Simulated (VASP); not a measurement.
# LaMg (Pm-3m) in VASP: a series of runs, part 2 of 3

VASP 6.6.1. Earlier steps stand in the parts before.

### 3 Single point, PBE (the database's cell and atoms)

Contents of INCAR:

```
SYSTEM = LaMg
PREC     = Accurate       ! precision mode
ENCUT    = 520            ! plane-wave cutoff, eV
EDIFF    = 1E-6           ! SCF threshold, eV
ISMEAR   = 0              ! smearing method
SIGMA    = 0.1            ! smearing width, eV
LREAL    = .FALSE.        ! projectors in reciprocal space
LASPH    = .TRUE.         ! aspherical terms in the spheres
NELM     = 80             ! most SCF steps
ALGO     = Normal         ! electronic algorithm
ISIF     = 2              ! what is computed and relaxed
LWAVE    = .FALSE.        ! write WAVECAR
LCHARG   = .TRUE.         ! write CHGCAR
GGA      = PE             ! functional
LELF     = .TRUE.         ! ELF
LVHAR    = .TRUE.       
NBANDS   = 14             ! bands
```

Contents of KPOINTS:

```
regular mesh
0
G
  10 10 10
  0 0 0
```

Contents of POSCAR:

```
LaMg
1.0
    3.9650000000      0.0000000000      0.0000000000
    0.0000000000      3.9650000000      0.0000000000
    0.0000000000      0.0000000000      3.9650000000
La Mg
1 1
Direct
    0.5000000000      0.5000000000      0.5000000000
    0.0000000000      0.0000000000      0.0000000000
```

Potentials or basis: VASP PAW PBE potentials, release 64 (La, Mg).

Started as:

```
> cat potpaw_PBE.64/La/POTCAR potpaw_PBE.64/Mg/POTCAR > POTCAR
> mpirun -np 1 vasp_std > vasp.out
```

OUTCAR:

```text
SYSTEM = LaMg
   PREC = Accurate
   ENCUT = 520
   EDIFF = 1E-6
   ISMEAR = 0
   LREAL = .FALSE.
   LASPH = .TRUE.
   NELM = 80
   ISIF = 2
   GGA = PE

 ion  position               nearest neighbor table
   1  0.500  0.500  0.500-   2 3.43   2 3.43   2 3.43   2 3.43   2 3.43   2 3.43   2 3.43   2 3.43

   2  0.000  0.000  0.000-   1 3.43   1 3.43   1 3.43   1 3.43   1 3.43   1 3.43   1 3.43   1 3.43

  LATTYP: Found a simple cubic cell.
 ALAT       =     3.9650000000

  Lattice vectors:

 A1 = (   3.9650000000,   0.0000000000,   0.0000000000)
 A2 = (   0.0000000000,   3.9650000000,   0.0000000000)
 A3 = (   0.0000000000,   0.0000000000,   3.9650000000)

Analysis of symmetry for initial positions (statically):
=====================================================================
 Subroutine PRICEL returns:
 Original cell was already a primitive cell.

 Routine SETGRP: Setting up the symmetry group for a
 simple cubic supercell.

 Subroutine GETGRP returns: Found 48 space group operations
 (whereof 48 operations were pure point group operations)
 out of a pool of 48 trial point group operations.

The static configuration has the point symmetry O_h .

Analysis of symmetry for dynamics (positions and initial velocities):
=====================================================================
 Subroutine PRICEL returns:
 Original cell was already a primitive cell.

 Routine SETGRP: Setting up the symmetry group for a
 simple cubic supercell.

 Subroutine GETGRP returns: Found 48 space group operations
 (whereof 48 operations were pure point group operations)
 out of a pool of 48 trial point group operations.

The dynamic configuration has the point symmetry O_h .

 Subroutine INISYM returns: Found 48 space group operations
 (whereof 48 operations are pure point group operations),
 and found     1 'primitive' translations

----------------------------------------------------------------------------------------

                                     Primitive cell

  volume of cell :      62.3347

  direct lattice vectors                    reciprocal lattice vectors
     3.965000000  0.000000000  0.000000000     0.252206810  0.000000000  0.000000000
     0.000000000  3.965000000  0.000000000     0.000000000  0.252206810  0.000000000
     0.000000000  0.000000000  3.965000000     0.000000000  0.000000000  0.252206810

  length of vectors
     3.965000000  3.965000000  3.965000000     0.252206810  0.252206810  0.252206810

  position of ions in fractional coordinates (direct lattice)
     0.500000000  0.500000000  0.500000000
     0.000000000  0.000000000  0.000000000

  ion indices of the primitive-cell ions
   primitive index   ion index
                 1           1
                 2           2

----------------------------------------------------------------------------------------

 KPOINTS: regular mesh

Automatic generation of k-mesh.
 Grid dimensions read from file:
 generate k-points for:   10   10   10

[... 42 lines left out ...]
  0.200000  0.100000  0.100000     24.000000
  0.300000  0.100000  0.100000     24.000000
 [... further k-points ...]
   k-points           NKPTS =     56   k-points in BZ     NKDIM =     56   number of bands    NBANDS=     14
   number of dos      NEDOS =    301   number of ions     NIONS =      2
   total plane-waves  NPLWV =  27000
   dimension x,y,z NGX =    30 NGY =   30 NGZ =   30
   dimension x,y,z NGXF=    60 NGYF=   60 NGZF=   60
   ions per type =               1   1
   NGX,Y,Z   is equivalent  to a cutoff of  12.58, 12.58, 12.58 a.u.
   NGXF,Y,Z  is equivalent  to a cutoff of  25.16, 25.16, 25.16 a.u.
 SYSTEM =  LaMg
   PREC   = accura    normal or accurate (medium, high low for compatibility)
   ISTART =      0    job   : 0-new  1-cont  2-samecut
   ICHARG =      2    charge: 1-file 2-atom 10-const
   ISPIN  =      1    spin polarized calculation?
   LNONCOLLINEAR =      F non collinear calculations
   LSORBIT =      F    spin-orbit coupling
   LASPH  =      T    aspherical Exc in radial PAW
   ENCUT  =  520.0 eV  38.22 Ry    6.18 a.u.   7.37  7.37  7.37*2*pi/ulx,y,z
   NELM   =     80;   NELMIN=  2; NELMDL= -5     # of ELM steps
   EDIFF  = 0.1E-05   stopping-criterion for ELM
   LREAL  =      F    real-space projection
   EDIFFG = 0.1E-04   stopping-criterion for IOM
   NSW    =      0    number of steps for IOM
   IBRION =     -1    ionic relax: 0-MD 1-quasi-New 2-CG
   NFREE  =      0    steps in history (QN), initial steepest desc. (CG)
   ISIF   =      2    stress and relaxation
   ISYM   =      2    0-nonsym 1-usesym 2-fastsym
   POTIM  = 0.5000    time-step for ionic-motion
   TEBEG  =    0.0;   TEEND  =   0.0 temperature during run
   PSTRESS=    0.0 pullay stress
   NELECT =      13.0000    total number of electrons
   NUPDOWN=      -1.0000    fix difference up-down
   EMIN   =  10.00;   EMAX   =-10.00  energy-range for DOS
   EFERMI =   0.00;   METHOD = LEGACY
   ISMEAR =     0;   SIGMA  =   0.10  broadening in eV -4-tet -1-fermi 0-gaus
   EFERMI_NEDOS =   21; number of points for ismear=-14 and -15
   IALGO  =     38    algorithm
   IMIX   =      4    mixing-type and parameters
     AMIX     =   0.40;   BMIX     =  1.00
     AMIX_MAG =   1.60;   BMIX_MAG =  1.00
  volume/ion in A,a.u.               =      31.17       210.33
  Fermi-wavevector in a.u.,A,eV,Ry     =   0.970836  1.834615 12.823811  0.942523
  Thomas-Fermi vector in A             =   2.101004
   LORBIT       =      0    0 simple, 1 ext, 2 COOP (PROOUT), +10 PAW based schemes
   GGA     = PE    functional components
   LHFCALC =     F    Hartree Fock is set to
   AEXX    =    0.0000 exact exchange contribution
   IVDW    =     0    specifies the selected vdW correction
   LEPSILON=     F    determine dielectric tensor
   LRPA    =     F    only Hartree local field effects (RPA)
 non-spin polarized calculation
 Gauss-broadening in eV      SIGMA  =   0.10
  energy-cutoff  :      520.00
  volume of cell :       62.33
 maximum number of plane-waves:      1743
 NGX is ok and might be reduce to    30
   NGX = 15   NGY = 15   NGZ = 15

 number of electron      12.9999998 magnetization

 Free energy of the ion-electron system (eV)
  ---------------------------------------------------
  ext. energy  EPLUGINS =         0.00000000
  ---------------------------------------------------
  free energy    TOTEN  =        -6.64025949 eV

  energy without entropy =       -6.63155600  energy(sigma->0) =       -6.63590775

 E-fermi :   5.4823     XC(G=0):  -9.0223

 val. band max:        5.4511176130   @ k =   0.3000   0.1000   0.1000
 cond. band min:       5.5540963405   @ k =   0.3000   0.2000   0.1000
 fundamental gap:      0.1029787276
 Fermi energy:         5.4823114859

 k-point     1 :       0.0000    0.0000    0.0000
  band No.  band energies     occupation
      1     -27.4640      2.00000
      2     -10.9485      2.00000
      3     -10.9485      2.00000
      4     -10.9485      2.00000
      5       0.6748      2.00000
      6       4.9134      2.00000
      7       4.9134      2.00000
      8       7.1015      0.00000
      9       7.1015      0.00000
     10       7.1015      0.00000
     11       7.1784      0.00000
     12       7.1784      0.00000
     13       7.1784      0.00000
     14       7.3567      0.00000
[... 377 lines left out ...]
      1     -27.4352      2.00000
      2     -11.2651      2.00000
      3     -10.9639      2.00000
      4     -10.9582      2.00000
      5       1.9817      2.00000
      6       4.8552      2.00000
      7       5.4511      1.34089
      8       6.5975      0.00000
      9       6.7488      0.00000
     10       7.0555      0.00000
     11       7.1966      0.00000
     12       7.1987      0.00000
     13       7.2158      0.00000
     14       7.2958      0.00000

 [... further k-points ...]

------------------------ aborting loop because EDIFF is reached ----------------------------------------

  FORCE on cell =-STRESS in cart. coord.  units (eV):
  Direction    XX          YY          ZZ          XY          YZ          ZX
  --------------------------------------------------------------------------------------
  -------------------------------------------------------------------------------------
  Total       -0.0380802     -0.0380802     -0.0380802     -0.0000000     -0.0000000     -0.0000000
  in kB       -0.9787702     -0.9787702     -0.9787702     -0.0000000     -0.0000000     -0.0000000
  external PRESSURE =      -0.9787702 kB  Pullay stress =       0.0000000 kB

 VOLUME and BASIS-vectors are now :
 -----------------------------------------------------------------------------
  energy-cutoff  :      520.00
  volume of cell :       62.33
      direct lattice vectors                 reciprocal lattice vectors
     3.965000000  0.000000000  0.000000000     0.252206810  0.000000000  0.000000000
     0.000000000  3.965000000  0.000000000     0.000000000  0.252206810  0.000000000
     0.000000000  0.000000000  3.965000000     0.000000000  0.000000000  0.252206810

 POSITION                                       TOTAL-FORCE (eV/Angst)
 -----------------------------------------------------------------------------------
      1.98250      1.98250      1.98250         0.000000      0.000000      0.000000
      0.00000      0.00000      0.00000         0.000000      0.000000      0.000000
 -----------------------------------------------------------------------------------
    total drift:                                0.000000      0.000000     -0.000000

  FREE ENERGIE OF THE ION-ELECTRON SYSTEM (eV)
  ---------------------------------------------------
  free  energy   TOTEN  =        -6.6402594925 eV

  energy  without entropy=       -6.6315559989  energy(sigma->0) =       -6.63590775
```

Wall time 36 s (1 thread of Intel Xeon Platinum 8488C (Sapphire Rapids), shared host); peak memory 0.22 GiB.

Results:

```yaml
Free_energy: -6.6403 eV
Pressure: -0.1 GPa
Band_gap_on_the_k_mesh: none (metal or under the smearing width)
```

Spin-orbit coupling is left out, which matters for the levels of La.

### 4 Single point, PBE

This run uses another cell than the first one, of 31.17 Å³/atom, 1.031 times its volume.

Contents of INCAR:

```
SYSTEM = LaMg
PREC = Accurate
ENCUT = 520
EDIFF = 1E-6
ISMEAR = 0
SIGMA = 0.1
LREAL = .False.
LASPH = .True.
NELM = 100
ALGO = Normal
ISIF = 2
LWAVE = .False.
LCHARG = .False.
GGA = PE
NBANDS = 14
```

Contents of KPOINTS:

```
Automatic mesh
0
Gamma
  10 10 10
  0 0 0
```

POSCAR is that of step 3.

Started as:

```
> cat potpaw_PBE.64/La/POTCAR potpaw_PBE.64/Mg/POTCAR > POTCAR
> mpirun -np 1 vasp_std > vasp.out
```

Wall time 20 s (1 thread of Intel Xeon 6975P-C (Granite Rapids), shared host); peak memory 0.22 GiB.

The run converged. Its results:

```yaml
Free_energy: -6.6403 eV
Pressure: -0.1 GPa
Band_gap_on_the_k_mesh: none (metal or under the smearing width)
```

Levels at points of the mesh, in eV from the Fermi level:
```tsv
k point	band 3	band 4	band 5	band 6	band 7	band 8	band 9	band 10	band 11	band 12
(0.00, 0.00, 0.00)	-16.43	-16.43	-4.81	-0.57	-0.57	1.62	1.62	1.62	1.70	1.70
(0.50, 0.00, 0.00)	-16.38	-16.38	-2.29	-2.08	0.20	1.26	1.26	1.35	1.61	1.71
(0.50, 0.50, 0.00)	-16.84	-16.34	-2.87	-0.14	0.50	0.50	1.61	1.66	1.66	1.95
(0.50, 0.50, 0.50)	-16.78	-16.78	-1.55	-1.55	-1.55	0.25	1.70	1.70	1.70	1.91
```

(Part 2 of 3 ends here.)
